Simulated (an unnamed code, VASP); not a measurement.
# Mg2Co: VASP beside the unnamed code

Aim: how closely do two programs agree when they are given the same cell, functional and k mesh? The cell is invented: other elements were put on sites of a known structure type. It may not be a known or stable phase. The cell is taken from a series of runs on this material, whose earlier steps may have relaxed or scaled it; both programs get it as it stands.

Main program and level: unnamed code; plane waves, with VASP 6.6.1 beside it; single point at LDA.

## 1. Set-up

The structure is tetragonal, space group P-4m2 (No. 115). Conventional cell: a = 2.702 Å, b = 2.702 Å, c = 6.793 Å, α = 90.00°, β = 90.00°, γ = 90.00°. Mg has 2 Co at 2.53 Å and 4 Mg at 2.70 Å nearest. Nearest to Co lie 4 Mg at 2.53 Å and 4 Co at 2.70 Å. Farther neighbours are not listed.

## 2. The unnamed code: single point, LDA

The unnamed code runs on its default PAW (the set named soft_2) files.

With cell and atoms fixed, the geometry can't cause a difference; cores, projectors, grids and the points listed under the comparison can.

input.yaml

```yaml
crystal:
  lattice:
    - [2.7016898208, 0.0, 0.0]
    - [0.0, 2.7016898208, 0.0]
    - [0.0, 0.0, 6.7929541134]
  atoms:
    - { symbol: Mg, position: [0.5, 0.0, 0.8146353671], spin: -0.009 }
    - { symbol: Mg, position: [0.0, 0.5, 0.1853646329], spin: -0.009 }
    - { symbol: Co, position: [0.0, 0.0, 0.5], spin: 1.315 }
hamiltonian:
  xc: lda
  pseudopotentials: { kind: paw }
magnetization:
  spin_polarized: true
kpoints:
  mp_grid: { grid: [12, 12, 5] }
scf:
  occupations: { method: tetrahedron }
output:
  forces: true
  stress: true
```

Launch:

```
dft run input.yaml --threads 2 --pin off --max-ram 4608MiB --backend cpu --events-out ev --progress --plain --runs-dir out
```

Numbers of over 12 decimals in the logs are rounded to 6 here.

What it wrote:

```text
Warning: output.forces, output.stress, relax.cell or npt_langevin: where a Kohn–Sham band that disperses or a degenerate level is filled in part under the method tetrahedron, the forces or the stress that this run publishes need not agree with its energy (scf.occupations.method in the input reference, under Limitations); prefer a smearing scheme for the forces or the stress
Engine: dft, aarch64-unknown-linux-gnu
Pseudopotentials: kind: paw
Pseudopotential: Mg, paw, valence charge 10, recommended cutoff 420 eV (normal), Mg.paw
Pseudopotential: Co, paw, valence charge 17, recommended cutoff 420 eV (normal), Co.paw
Functional definition: SPW92
  exchange = slater_x
  correlation = pw_c
Crystal: 3 atoms, lattice volume = 49.583 Å³
Basis set: ecut = 420 eV, 979 PW (Γ)
Bands: 24, of which v1, the nominal top of the filled ones, is band 19 counted from 1 (18 counted from 0)
Symmetry: 8 space group operations
Space group: P-4m2 (ITA 115), of the structure as read, at distance tolerance 3.7e-5 Å
Magnetic group: BNS 115.283 (UNI 943), of the structure as read, at distance tolerance 3.7e-5 Å
k-points: 84 of 720 (time reversal used)
Non-local potential: Mg, projectors of the file, l = 0: 3, l = 1: 2, l = 2: 1
Non-local potential: Co, projectors of the file, l = 0: 3, l = 1: 2, l = 2: 3, l = 3: 1
PAW form: soft (Blöchl's): semilocal exchange-correlation on the pseudo side does not see the compensation charge
PAW frozen core: Mg, regenerated for the run's functional, and the local potential with it (the file was generated under x = pbe(κ = 0.804, μ = 0.219515), c = pbe(β = 0.066725))
PAW frozen core: Co, regenerated for the run's functional, and the local potential with it (the file was generated under x = pbe(κ = 0.804, μ = 0.219515), c = pbe(β = 0.066725))
PAW one-centre angular grid: Mg, 110 points (default); XC on 64 Gauss nodes
PAW one-centre angular grid: Co, 590 points (default); XC on 64 Gauss nodes
Initial density: superposition of atomic densities (chi_scale 0.1, normalization cell, long waves kept (reshape's long-wave potential 0.19 eV rms))
Starting moments: Σ|m| = 1.333 μB on 3 of 3 sites
Initial wavefunctions: pseudopotential atomic-orbital guess
Functional: x = slater, c = lda
SCF iter   1: F=—  HF=-8864.366999 eV  |F-HF|=—  |Δ(HF+E_count)|=         —  Δρ=4.26e-2 (↑1.96e-2 ↓4.26e-2)  dr2=2.01e0  dr2_m=1.40e-1  M=0.989 μB ∫|m|=1.074 μB  β_m=0.30  ethr=3.10e-3  ⟨swp⟩=5.4  Hψ=16795  notcnv=0
preconditioner: auto → Kerker (q_TF=auto, 2.598 Å⁻¹)  [metal: no gap  n_scr=16 (ndim 8)  ℏωp=19.0 eV  f_vac=0.000]
spin=Collinear: Kerker preconditioning applied to the charge; magnetization (m = ρ↑ − ρ↓) channel mixes plain (no charge-response kernel on spin).
SCF iter   2: F=—  HF=-8864.349617 eV  |F-HF|=—  |Δ(HF+E_count)|=   1.74e-2  Δρ=5.16e-2 (↑1.41e-2 ↓5.16e-2)  dr2=1.12e0  dr2_m=2.25e-1  M=1.399 μB ∫|m|=1.469 μB  β_m=1.00  ethr=3.10e-3  ⟨swp⟩=2.0  Hψ=6703  notcnv=0  defer=112
SCF iter   3: F=—  HF=-8864.238571 eV  |F-HF|=—  |Δ(HF+E_count)|=   1.11e-1  Δρ=1.74e-2 (↑1.06e-2 ↓1.74e-2)  dr2=2.47e-1  dr2_m=4.93e-2  M=1.200 μB ∫|m|=1.312 μB  β_m=0.30  ethr=3.04e-3  ⟨swp⟩=2.0  Hψ=5259  notcnv=0  defer=112
SCF iter   4: F=—  HF=-8864.250905 eV  |F-HF|=—  |Δ(HF+E_count)|=   1.23e-2  Δρ=1.90e-2 (↑4.79e-3 ↓1.90e-2)  dr2=8.18e-2  dr2_m=2.63e-2  M=1.229 μB ∫|m|=1.343 μB  β_m=0.30  ethr=6.66e-4  ⟨swp⟩=2.0  Hψ=6094  notcnv=0  defer=119
SCF iter   5: F=—  HF=-8864.253645 eV  |F-HF|=—  |Δ(HF+E_count)|=   2.74e-3  Δρ=9.98e-3 (↑4.35e-3 ↓9.98e-3)  dr2=2.90e-2  dr2_m=3.98e-3  M=1.258 μB ∫|m|=1.371 μB  β_m=0.30  ethr=2.21e-4  ⟨swp⟩=1.7  Hψ=4357  notcnv=0  defer=107
SCF iter   6: F=—  HF=-8864.254295 eV  |F-HF|=—  |Δ(HF+E_count)|=   6.50e-4  Δρ=6.23e-3 (↑1.79e-3 ↓6.23e-3)  dr2=5.56e-3  dr2_m=4.76e-3  M=1.299 μB ∫|m|=1.413 μB  β_m=1.00  ethr=7.84e-5  ⟨swp⟩=2.1  Hψ=6082  notcnv=0  defer=108
SCF iter   7: F=—  HF=-8864.256686 eV  |F-HF|=—  |Δ(HF+E_count)|=   2.39e-3  Δρ=5.12e-3 (↑2.32e-3 ↓5.12e-3)  dr2=1.84e-2  dr2_m=2.30e-3  M=1.328 μB ∫|m|=1.447 μB  β_m=1.00  ethr=1.50e-5  ⟨swp⟩=2.0  Hψ=5167  notcnv=0  defer=107
SCF iter   8: F=—  HF=-8864.257494 eV  |F-HF|=—  |Δ(HF+E_count)|=   8.08e-4  Δρ=1.55e-3 (↑1.55e-3 ↓4.55e-4)  dr2=1.26e-3  dr2_m=1.71e-4  M=1.318 μB ∫|m|=1.440 μB  β_m=0.30  ethr=1.50e-5  ⟨swp⟩=2.0  Hψ=5215  notcnv=0  defer=107
SCF iter   9: F=—  HF=-8864.260427 eV  |F-HF|=—  |Δ(HF+E_count)|=   2.93e-3  Δρ=1.38e-3 (↑1.17e-3 ↓1.38e-3)  dr2=2.60e-3  dr2_m=9.83e-5  M=1.326 μB ∫|m|=1.450 μB  β_m=1.00  ethr=3.41e-6  ⟨swp⟩=1.8  Hψ=5898  notcnv=0  defer=105
SCF iter  10: F=—  HF=-8864.261620 eV  |F-HF|=—  |Δ(HF+E_count)|=   1.19e-3  Δρ=5.57e-4 (↑5.57e-4 ↓3.37e-4)  dr2=1.08e-4  dr2_m=2.27e-5  M=1.321 μB ∫|m|=1.447 μB  β_m=0.30  ethr=3.41e-6  ⟨swp⟩=2.0  Hψ=4953  notcnv=0  defer=107
[...]
spin-set hold released at iteration 21 (site moments' squared step at or under half its running peak, from the soft ceiling on): the magnetisation degrees of freedom join the quasi-Newton model from the next iteration; the mixer history was flushed
[...]
SCF iter  23: F=—  HF=-8864.263399 eV  |F-HF|=—  |Δ(HF+E_count)|=   4.06e-5  Δρ=4.61e-4 (↑3.14e-4 ↓4.61e-4)  dr2=2.31e-5  dr2_m=6.30e-5  M=1.336 μB ∫|m|=1.468 μB  β_m=0.26  ethr=1.86e-7  ⟨swp⟩=2.0  Hψ=5747  notcnv=0  defer=110
SCF iter  24: F=—  HF=-8864.263399 eV  |F-HF|=—  |Δ(HF+E_count)|=   3.51e-7  Δρ=4.05e-4 (↑1.73e-4 ↓4.05e-4)  dr2=1.82e-5  dr2_m=3.62e-5  M=1.334 μB ∫|m|=1.467 μB  β_m=0.49  ethr=6.23e-8  ⟨swp⟩=2.0  Hψ=6273  notcnv=0  defer=110
SCF iter  25: F=—  HF=-8864.263400 eV  |F-HF|=—  |Δ(HF+E_count)|=   4.79e-7  Δρ=1.94e-4 (↑1.62e-5 ↓1.94e-4)  dr2=2.12e-5  dr2_m=4.20e-6  M=1.332 μB ∫|m|=1.465 μB  β_m=0.58  ethr=4.92e-8  ⟨swp⟩=2.0  Hψ=6673  notcnv=0  defer=110
SCF iter  26: F=—  HF=-8864.263397 eV  |F-HF|=—  |Δ(HF+E_count)|=   2.86e-6  Δρ=1.86e-5 (↑1.22e-5 ↓1.86e-5)  dr2=2.26e-7  dr2_m=1.76e-8  M=1.333 μB ∫|m|=1.465 μB  β_m=0.79  ethr=4.92e-8  ⟨swp⟩=2.0  Hψ=4761  notcnv=0  defer=110
SCF iter  27: F=—  HF=-8864.263396 eV  |F-HF|=—  |Δ(HF+E_count)|=   2.22e-7  Δρ=2.23e-5 (↑9.07e-6 ↓2.23e-5)  dr2=3.68e-7  dr2_m=2.33e-8  M=1.333 μB ∫|m|=1.466 μB  β_m=0.79  ethr=6.10e-10  ⟨swp⟩=2.0  Hψ=5035  notcnv=0  defer=110
iter 28 met the thresholds in force, and the SCF goes on: an eigenvalue changes by 22.21 meV, over its tolerance of 10.00 meV (output.eigenvalues, Limitations)
SCF iter  28: F=-8864.263397 eV  HF=-8864.263397 eV  |F-HF|=3.60e-8  |Δ(HF+E_count)|=   2.43e-7  Δρ=7.85e-6 (↑1.41e-6 ↓7.85e-6)  dr2=4.49e-8  dr2_m=5.06e-9  M=1.333 μB ∫|m|=1.465 μB  β_m=0.89  ethr=2.70e-10  ⟨swp⟩=3.9  Hψ=14473  notcnv=0
iter 29 met the thresholds in force, and the SCF goes on: an eigenvalue changes by 22.21 meV, over its tolerance of 10.00 meV (output.eigenvalues, Limitations)
SCF iter  29: F=-8864.263397 eV  HF=-8864.263397 eV  |F-HF|=2.97e-8  |Δ(HF+E_count)|=   3.56e-8  Δρ=6.40e-6 (↑1.76e-6 ↓6.40e-6)  dr2=3.34e-8  dr2_m=2.58e-9  M=1.333 μB ∫|m|=1.465 μB  β_m=0.72  ethr=1.21e-10  ⟨swp⟩=1.2  Hψ=8755  notcnv=0
SCF iter  30: F=-8864.263397 eV  HF=-8864.263397 eV  |F-HF|=3.18e-10  |Δ(HF+E_count)|=   3.71e-8  Δρ=5.91e-7 (↑2.17e-7 ↓5.91e-7)  dr2=3.27e-10  dr2_m=1.96e-11  M=1.333 μB ∫|m|=1.465 μB  ethr=9.02e-11  ⟨swp⟩=2.0  Hψ=11748  notcnv=0
SCF 1 converged in 30 iterations: F = -8864.263397 eV  dr2 = 3.27e-10
  greatest PAW one-centre occupation: 1.003 electrons in one spin orbital (limit 2), on the Co atom at site 2 (counted from 0), in its partial waves of l = 1
this state was not tested for a lower state beside it, because cold or Methfessel-Paxton smearing, or corrected tetrahedra, fill the levels in a way that the test cannot read (fill_not_monotonic; see scf.lower_state_search)
SCF converged after 30 iterations
an eigenvalue changed by more than its tolerance at an iteration that met the thresholds in force, so the SCF went on 2 times: the last check found none over its tolerance
Magnetization: 1.3331 μB (19.1665 up, 17.8335 down)
Absolute magnetization: 1.4655 μB (∫|ρ↑−ρ↓|, with the PAW one-centre terms)
Spin contamination: 0.0593 ħ² per cell (⟨S²⟩ above its minimum at these occupations)
Per-site moments (μB) at R_I (Å): [(-0.0085792, 1.042968), (-0.0085792, 1.042968), (1.369305, 1.042968)]
Free energy (F): -8864.263397 eV
Harris-Foulkes:  -8864.263397 eV  (|F-HF|=3.18e-10)
Internal energy: -8864.262952 eV  (E = F + TS)
E sigma→0 (E₀):  -8864.263397 eV
Entropy (-TS):   -0.000445 eV (-0.148 meV/atom)
Fermi energy:    9.138284 eV
--- Per-component energies (eV) ---
  E_band       = -1030.944078
  E_kinetic    = 606.253457
  E_local      = -7119.733974  (includes V_loc(G=0)·N_el)
  E_nonlocal   = 658.122217
  E_hartree    = 2826.287735
  E_xc         = -213.860004
  E_vxc        = -277.729353  (∫ρ·V_xc dr)
  E_paw        = -1997.443597  (= ΣΔE_a)
  E_vpaw       = -550.430481  (= ΣTr[D̂ρ^β])
  E_aug_tail   = 0.000034  (compensation charges beyond the density's cutoff)
  E_ewald      = -3624.608029
  E_core_change = 0.719209  (= ΣΔE_core)
  E_smearing   = -0.000445  (= −TS)
  E_closure    = -0.000000  (closes the sum)
  Σ components = -8864.263397   (vs F -8864.263397, Δ=0.00e0)
--- Forces (eV/Å), atoms counted from 1 ---
  atom   1  Mg     0.00000000     0.00000000     0.00724548
  atom   2  Mg     0.00000000     0.00000000    -0.00724548
  atom   3  Co    -0.00000000     0.00000000     0.00000000
  max |Σ_I F_I| component: 0.00e0 eV/Å
--- Stress (GPa, compression-positive) ---
        0.563215       0.000000       0.000000
        0.000000       0.563215       0.000000
        0.000000       0.000000       0.940956
  P = ⅓ Tr σ = 0.6891 GPa (6.891 kbar)
--- Band table (eV; the first three rows and the last of 168) ---
  k-point 0 ↑: bands = [... 15 lower, 6.4092, 7.0071, 7.8953, 7.8953, 7.9660, 13.6350, 15.3809, 18.9239, ... 1 higher]
  k-point 1 ↑: bands = [... 15 lower, 6.4084, 7.1788, 7.8953, 7.8953, 7.9659, 12.1649, 17.0324, 18.8784, ... 1 higher]
  k-point 2 ↑: bands = [... 15 lower, 6.4033, 7.8953, 7.8953, 7.9308, 7.9659, 10.4590, 18.7878, 19.2573, ... 1 higher]
  k-point 83 ↓: bands = [... 15 lower, 8.2296, 9.9980, 11.1346, 11.3555, 11.8738, 11.8738, 13.5676, 13.5676, ... 1 higher]
```

The job ended after 23 s (2 threads of Arm Neoverse V2, shared host; peak memory 0.44 GiB).

The column dr2 measures how far the density is from self-consistency, as an energy; F and HF (Harris–Foulkes) agree once it is small.

The run ends at a pressure of 0.69 GPa, with forces up to 0.0072 eV/Å.

(Continued in part 2 of 2.)

[Lines on the potential files, build, host, timing and source positions are cut from VASP's logs without a mark.]

[Logs are printed without paths, hosts, clocks, repeated set-up lines and the standing remarks that a program may print on its own settings, such as how far it seeks lower states.]

[Hosts, paths, dates, database ids (printed as entryN), source tags and the programs' standing remarks are cut or masked in the printed files.]
